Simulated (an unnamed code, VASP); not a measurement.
# GaSb: VASP beside the unnamed code, part 2 of 2

Wanted: the spread between two codes on one cell, functional and k mesh.  The structure shown is the end of the VASP relaxation below.

VASP 6.6.1 and the unnamed code.

So far: Starting point; VASP: relaxation, PBE.

## 3. The unnamed code: single point, PBE

Level of this step: the unnamed code beside VASP: Kohn-Sham DFT, plane waves, PBE (unnamed code).

The unnamed code runs on its default PAW (the set named soft_2) files.

The same cell, functional, mesh and smearing now go to the unnamed code, which takes its cutoff from its data sets.

Input file input.yaml:

```yaml
crystal:
  lattice:
    - [8.65215857, 0.0, 0.0]
    - [-4.32607929, 7.49298912, 0.0]
    - [0.0, 0.0, 24.11148618]
  atoms:
    - { symbol: Sb, position: [0.5, 0.0, 0.3392574] }
    - { symbol: Sb, position: [0.5, 0.5, 0.3392574] }
    - { symbol: Sb, position: [0.0, 0.0, 0.3392574] }
    - { symbol: Sb, position: [0.0, 0.5, 0.3392574] }
    - { symbol: Sb, position: [0.66666667, 0.83333333, 0.49652451] }
    - { symbol: Sb, position: [0.66666667, 0.33333333, 0.49652451] }
    - { symbol: Sb, position: [0.16666667, 0.83333333, 0.49652451] }
    - { symbol: Sb, position: [0.16666667, 0.33333333, 0.49652451] }
    - { symbol: Ga, position: [0.16666667, 0.83333333, 0.37588132] }
    - { symbol: Ga, position: [0.16666667, 0.33333333, 0.37588132] }
    - { symbol: Ga, position: [0.66666667, 0.83333333, 0.37588132] }
    - { symbol: Ga, position: [0.66666667, 0.33333333, 0.37588132] }
    - { symbol: Ga, position: [0.33333333, 0.66666667, 0.52768389] }
    - { symbol: Ga, position: [0.33333333, 0.16666667, 0.52768389] }
    - { symbol: Ga, position: [0.83333333, 0.66666667, 0.52768389] }
    - { symbol: Ga, position: [0.83333333, 0.16666667, 0.52768389] }
hamiltonian:
  xc: pbe
  pseudopotentials: { kind: paw }
kpoints:
  mp_grid: { grid: [2, 2, 1] }
scf:
  occupations: { method: gaussian, width: 0.05 }
  n_extra_bands: 8
efield:
  axis: 3
  dipole_correction: true
  ramp_width: 0.04
output:
  forces: true
  eigenvalues: true
```

On the command line:

```sh
> dft run input.yaml --threads 8 --pin off --max-ram 18432MiB --backend cpu --events-out ev --progress --plain --runs-dir out
```

Numbers of over 12 decimals in the logs are rounded to 6 here.

Output:

```text
scf.n_extra_bands = 8 over 112 filled bands (N_el = 224.0): the run solves 120 bands
Engine: dft, aarch64-unknown-linux-gnu
Pseudopotentials: kind: paw
Pseudopotential: Sb, paw, valence charge 15, recommended cutoff 420 eV (normal), Sb.paw
Pseudopotential: Ga, paw, valence charge 13, recommended cutoff 420 eV (normal), Ga.paw
Functional definition: PBE
  parameter kappa = 0.804
  parameter beta = 0.066725
  exchange = pbe_x(kappa = kappa, mu = beta*pi^2/3)
  correlation = pbe_c(beta = beta)
Crystal: 16 atoms, lattice volume = 1563.160 Å³
Basis set: ecut = 420 eV, 30567 PW (Γ), exchange–correlation on 120×120×324 points (8 copies of the dense FFT grid, shifted against one another)
Bands: 120, of which v1, the nominal top of the filled ones, is band 112 counted from 1 (111 counted from 0)
Symmetry: 24 space group operations
Space group: P3m1 (ITA 156), of the structure as read, at distance tolerance 1.2e-4 Å
k-points: 2 of 4
Non-local potential: Sb, projectors of the file, l = 0: 2, l = 1: 2, l = 2: 2, l = 3: 2
Non-local potential: Ga, projectors of the file, l = 0: 2, l = 1: 2, l = 2: 3, l = 3: 1
PAW form: soft (Blöchl's): semilocal exchange-correlation on the pseudo side does not see the compensation charge
PAW one-centre angular grid: Sb, 590 points (default); XC on 64 Gauss nodes
PAW one-centre angular grid: Ga, 590 points (default); XC on 64 Gauss nodes
Initial density: superposition of atomic densities (neutral atoms: chi_scale 0, normalization atom), corrected by the library's trained network
Initial wavefunctions: pseudopotential atomic-orbital guess
Functional: x = pbe(κ = 0.804, μ = 0.219515), c = pbe(β = 0.066725)
SCF iter   1: F=—  HF=-82137.070673 eV  |F-HF|=—  |Δ(HF+E_count)|=         —  Δρ=2.45e-3  dr2=1.52e0  ethr=1.77e-3  p=0.354 e·Å  D=4.10e-2 V/Å  ΔV_dip=-0.99 eV  dr2_dipole=4.85e-1  V_vac-E_F(+/−)=3.79/4.78 eV  ⟨swp⟩=6.5  Hψ=963  notcnv=0
efield: sawtooth ramp at fractional position 0.9135 (placed from the atoms, in the widest stretch of the axis that holds none; the zero of the levels goes with the place), width 0.0400; the density the first Hamiltonian is built on has a dipole p = 0.354 e·Å; the dipole correction subtracts the counter field D = 4.10e-2 V/Å, which shifts the + side's vacuum level by -0.99 eV against the − side's; the planar-averaged density in the ramp window peaks in size at 8.1e-6 e/Å³
preconditioner: auto → Resta (q_TF=auto, 1.974 Å⁻¹)  ε∞=1.9  [insulator: Δε(μ)=0.430 eV  Ē_g=11.572 eV  σ=0.050 eV  W_gap=1.00  n_scr=200 (ndim 8)  ℏωp=11.3 eV  f_vac=0.656  D(μ)=0.00/eV (n_scr^D=0)  ε∞_Penn≈1.9  vacuum switching on, ρ_ref=9.7e-3 e/Å³]
SCF iter   2: F=—  HF=-82139.282179 eV  |F-HF|=—  |Δ(HF+E_count)|=    2.21e0  Δρ=1.38e-2  dr2=6.12e1  ethr=6.80e-4  p=1.133 e·Å  D=1.31e-1 V/Å  ΔV_dip=-3.16 eV  dr2_dipole=2.23e1  V_vac-E_F(+/−)=2.68/5.85 eV  ⟨swp⟩=3.0  Hψ=364  notcnv=0  defer=3  recentre
preconditioner: auto → LDOS  [insulator: Δε(μ)=0.226 eV  Ē_g=11.449 eV  σ=0.050 eV  W_gap=0.83  n_scr=200 (ndim 8)  ℏωp=11.3 eV  f_vac=0.657  D(μ)=21.20/eV (n_scr^D=108)  ε∞_Penn≈2.0  β→1.0]
SCF iter   3: F=—  HF=-82136.990613 eV  |F-HF|=—  |Δ(HF+E_count)|=    2.29e0  Δρ=1.87e-3  dr2=9.76e-1  ethr=6.80e-4  p=0.393 e·Å  D=4.55e-2 V/Å  ΔV_dip=-1.10 eV  dr2_dipole=3.09e-1  V_vac-E_F(+/−)=3.70/4.79 eV  ⟨swp⟩=3.0  Hψ=345  notcnv=0  defer=4
SCF iter   4: F=—  HF=-82136.907633 eV  |F-HF|=—  |Δ(HF+E_count)|=   8.30e-2  Δρ=1.29e-3  dr2=2.72e-1  ethr=4.36e-4  p=0.474 e·Å  D=5.49e-2 V/Å  ΔV_dip=-1.32 eV  dr2_dipole=8.49e-2  V_vac-E_F(+/−)=3.51/4.83 eV  ⟨swp⟩=1.5  Hψ=301  notcnv=0  defer=5
SCF iter   5: F=—  HF=-82136.919895 eV  |F-HF|=—  |Δ(HF+E_count)|=   1.23e-2  Δρ=1.90e-3  dr2=7.94e-1  ethr=1.21e-4  p=0.547 e·Å  D=6.33e-2 V/Å  ΔV_dip=-1.53 eV  dr2_dipole=2.01e-1  V_vac-E_F(+/−)=3.30/4.83 eV  ⟨swp⟩=2.0  Hψ=274  notcnv=0  defer=5  recentre
SCF iter   6: F=—  HF=-82136.897547 eV  |F-HF|=—  |Δ(HF+E_count)|=   2.23e-2  Δρ=7.20e-4  dr2=1.17e-1  ethr=1.21e-4  p=0.504 e·Å  D=5.83e-2 V/Å  ΔV_dip=-1.41 eV  dr2_dipole=3.62e-2  V_vac-E_F(+/−)=3.41/4.82 eV  ⟨swp⟩=2.0  Hψ=273  notcnv=0  defer=5
SCF iter   7: F=—  HF=-82136.892886 eV  |F-HF|=—  |Δ(HF+E_count)|=   4.66e-3  Δρ=2.44e-4  dr2=1.23e-2  ethr=5.24e-5  p=0.523 e·Å  D=6.06e-2 V/Å  ΔV_dip=-1.46 eV  dr2_dipole=3.97e-3  V_vac-E_F(+/−)=3.36/4.82 eV  ⟨swp⟩=1.0  Hψ=300  notcnv=0  defer=5
SCF iter   8: F=—  HF=-82136.892545 eV  |F-HF|=—  |Δ(HF+E_count)|=   3.41e-4  Δρ=1.24e-4  dr2=1.38e-3  ethr=5.51e-6  p=0.536 e·Å  D=6.21e-2 V/Å  ΔV_dip=-1.50 eV  dr2_dipole=2.47e-4  V_vac-E_F(+/−)=3.33/4.83 eV  ⟨swp⟩=2.0  Hψ=260  notcnv=0  defer=5
SCF iter   9: F=—  HF=-82136.892674 eV  |F-HF|=—  |Δ(HF+E_count)|=   1.29e-4  Δρ=1.45e-4  dr2=5.01e-3  ethr=6.16e-7  p=0.540 e·Å  D=6.25e-2 V/Å  ΔV_dip=-1.51 eV  dr2_dipole=1.34e-3  V_vac-E_F(+/−)=3.32/4.83 eV  ⟨swp⟩=1.5  Hψ=250  notcnv=0  defer=5  recentre
SCF iter  10: F=—  HF=-82136.892580 eV  |F-HF|=—  |Δ(HF+E_count)|=   9.39e-5  Δρ=9.76e-5  dr2=2.32e-3  ethr=6.16e-7  p=0.539 e·Å  D=6.24e-2 V/Å  ΔV_dip=-1.51 eV  dr2_dipole=6.07e-4  V_vac-E_F(+/−)=3.32/4.83 eV  ⟨swp⟩=1.0  Hψ=235  notcnv=0  defer=5
SCF iter  11: F=—  HF=-82136.892490 eV  |F-HF|=—  |Δ(HF+E_count)|=   8.99e-5  Δρ=1.83e-5  dr2=2.01e-5  ethr=6.16e-7  p=0.538 e·Å  D=6.23e-2 V/Å  ΔV_dip=-1.50 eV  dr2_dipole=2.89e-6  V_vac-E_F(+/−)=3.33/4.83 eV  ⟨swp⟩=2.0  Hψ=240  notcnv=0  defer=5
SCF iter  12: F=—  HF=-82136.892746 eV  |F-HF|=—  |Δ(HF+E_count)|=   2.57e-4  Δρ=9.49e-6  dr2=1.93e-5  ethr=8.97e-9  p=0.538 e·Å  D=6.22e-2 V/Å  ΔV_dip=-1.50 eV  dr2_dipole=5.81e-6  V_vac-E_F(+/−)=3.33/4.83 eV  ⟨swp⟩=2.0  Hψ=292  notcnv=0  defer=5
SCF iter  13: F=-82136.892746 eV  HF=-82136.892746 eV  |F-HF|=6.73e-8  |Δ(HF+E_count)|=   6.80e-7  Δρ=1.62e-6  dr2=9.18e-8  ethr=4.46e-11  p=0.538 e·Å  D=6.23e-2 V/Å  ΔV_dip=-1.50 eV  dr2_dipole=2.28e-8  V_vac-E_F(+/−)=3.33/4.83 eV  ⟨swp⟩=12.0  Hψ=1400  notcnv=0
SCF 1 converged in 13 iterations: F = -82136.892746 eV  dr2 = 9.18e-8
  greatest PAW one-centre occupation: 0.995 electrons in one spin orbital (limit 2), on the Sb atom at site 7 (counted from 0), in its partial waves of l = 2
SCF converged after 13 iterations
Free energy (F): -82136.892746 eV
Harris-Foulkes:  -82136.892746 eV  (|F-HF|=6.73e-8)
Internal energy: -82136.876111 eV  (E = F + TS)
E sigma→0 (E₀):  -82136.884428 eV
Entropy (-TS):   -0.016635 eV (-1.040 meV/atom)
Fermi energy:    -0.590491 eV
Dipole field:    D = 0.062209 V/Å  (p = 0.537396 e·Å, saw-weighted, corrected)
Work function:   Φ+ = 3.3282 eV   Φ− = 4.8282 eV
Levels:          The Fermi level and band energies are counted from a zero that moves with the ramp; work functions are not
--- Per-component energies (eV) ---
  E_band       = -3948.830300
  E_kinetic    = 2574.600426
  E_local      = -177152.045500  (includes V_loc(G=0)·N_el)
  E_nonlocal   = 6287.151145
  E_hartree    = 86397.869344
  E_xc         = -1653.702206
  E_vxc        = -1223.625386  (∫ρ·V_xc dr)
  E_paw        = -52504.168381  (= ΣΔE_a)
  E_vpaw       = -7230.657901  (= ΣTr[D̂ρ^β])
  E_aug_tail   = -0.000912  (compensation charges beyond the density's cutoff)
  E_efield     = 0.016715  (sawtooth field / dipole correction)
  E_vefield    = -0.018889  (∫n·V_field dr)
  E_ewald      = 53913.403258
  E_smearing   = -0.016635  (= −TS)
  E_closure    = -0.000000  (closes the sum)
  Σ components = -82136.892746   (vs F -82136.892746, Δ=0.00e0)
--- Forces (eV/Å), atoms counted from 1 ---
  atom   1  Sb     0.00000000     0.00000000     0.10950667
  atom   2  Sb     0.00000000     0.00000000     0.10950667
  atom   3  Sb     0.00000000     0.00000000     0.10950667
  atom   4  Sb     0.00000000     0.00000000     0.10950667
  atom   5  Sb     0.00000000     0.00000000     0.03669272
  atom   6  Sb     0.00000000     0.00000000     0.03669272
  atom   7  Sb     0.00000000     0.00000000     0.03669272
  atom   8  Sb     0.00000000     0.00000000     0.03669272
  atom   9  Ga    -0.00000000    -0.00000000    -0.09640216
  atom  10  Ga    -0.00000000    -0.00000000    -0.09640216
  atom  11  Ga    -0.00000000    -0.00000000    -0.09640216
  atom  12  Ga    -0.00000000    -0.00000000    -0.09640216
  atom  13  Ga    -0.00000000    -0.00000000    -0.04977183
  atom  14  Ga     0.00000000    -0.00000000    -0.04977183
  atom  15  Ga    -0.00000000    -0.00000000    -0.04977183
  atom  16  Ga    -0.00000000    -0.00000000    -0.04977183
  max |Σ_I F_I| component: 1.02e-4 eV/Å
--- Band table (eV) ---
  k-point 0: bands = [... 108 lower, -1.8096, -1.8096, -0.6234, -0.6234, -0.5752, -0.2963, -0.2963, -0.2963, ... 4 higher]
  k-point 1: bands = [... 108 lower, -1.4025, -1.4025, -1.1497, -1.1497, -0.4945, -0.4945, 0.0112, 0.0112, ... 4 higher]
```

It took 6.3 s on 8 threads of Arm Neoverse V1, shared host; peak memory 2.5 GiB.

The column dr2 measures how far the density is from self-consistency, as an energy; F and HF (Harris–Foulkes) agree once it is small.

## 4. Comparison

Known differences besides the PAW data sets themselves: the data sets hold 224 valence electrons in the unnamed code (default PAW (the set named soft_2) files) and 64 in VASP; the cutoff is 420 eV in the unnamed code and 300 eV in VASP (PREC = Normal, projectors in real space); VASP leaves aspherical gradient terms in its spheres out (LASPH is not set), the unnamed code keeps them. Total energies have different zeros and are not compared.

Forces on 10 of the 16 atoms, picked by the larger force of the two programs (eV/Å; atoms numbered as in POSCAR):

```tsv
atom	unnamed code x, y, z	VASP x, y, z
Sb1	0.000, 0.000, 0.110	0.000, 0.000, 0.075
Sb2	0.000, 0.000, 0.110	0.000, 0.000, 0.075
Sb3	0.000, 0.000, 0.110	0.000, 0.000, 0.075
Sb4	0.000, 0.000, 0.110	0.000, 0.000, 0.075
Ga9	0.000, 0.000, -0.096	0.000, 0.000, -0.070
Ga10	0.000, 0.000, -0.096	0.000, 0.000, -0.070
Ga11	0.000, 0.000, -0.096	0.000, 0.000, -0.070
Ga12	0.000, 0.000, -0.096	0.000, 0.000, -0.070
Ga13	0.000, 0.000, -0.050	0.000, 0.000, -0.003
Ga14	0.000, 0.000, -0.050	0.000, 0.000, -0.003
```

The forces differ by 22 meV/Å r.m.s., which is 72.6 % of the r.m.s. force of 0.03 eV/Å (both taken over all components, held atoms included).

## 5. Further runs

The difference is large enough to ask for its cause, so further runs change the set-up of one program at a time, as the table lists.

```tsv
run	r.m.s. force difference (meV/Å)
as above	22
norm-conserving potentials (cutoff 1088 eV)	19
```

## 6. Outcome

```yaml
r_m_s_force_difference_single_point_pbe: 22 meV/Å
```

What this shows: The r.m.s. force difference is 22 meV/Å (single point, PBE), beyond the 12 meV/Å picked in this series as the mark of a large difference. For single point, PBE: no further run halves the r.m.s. force difference; only the unnamed code's side was varied. 1 further run on this material is not shown. Differences of this kind measure data sets and numerical settings, not the functional's error against experiment.

[Lines on the potential files, build, host, timing and source positions are cut from VASP's logs without a mark.]

[Logs are printed without paths, hosts, clocks, repeated set-up lines and the standing remarks that a program may print on its own settings, such as how far it seeks lower states.]

[Hosts, paths, dates, database ids (printed as entryN), source tags and the programs' standing remarks are cut or masked in the printed files.]
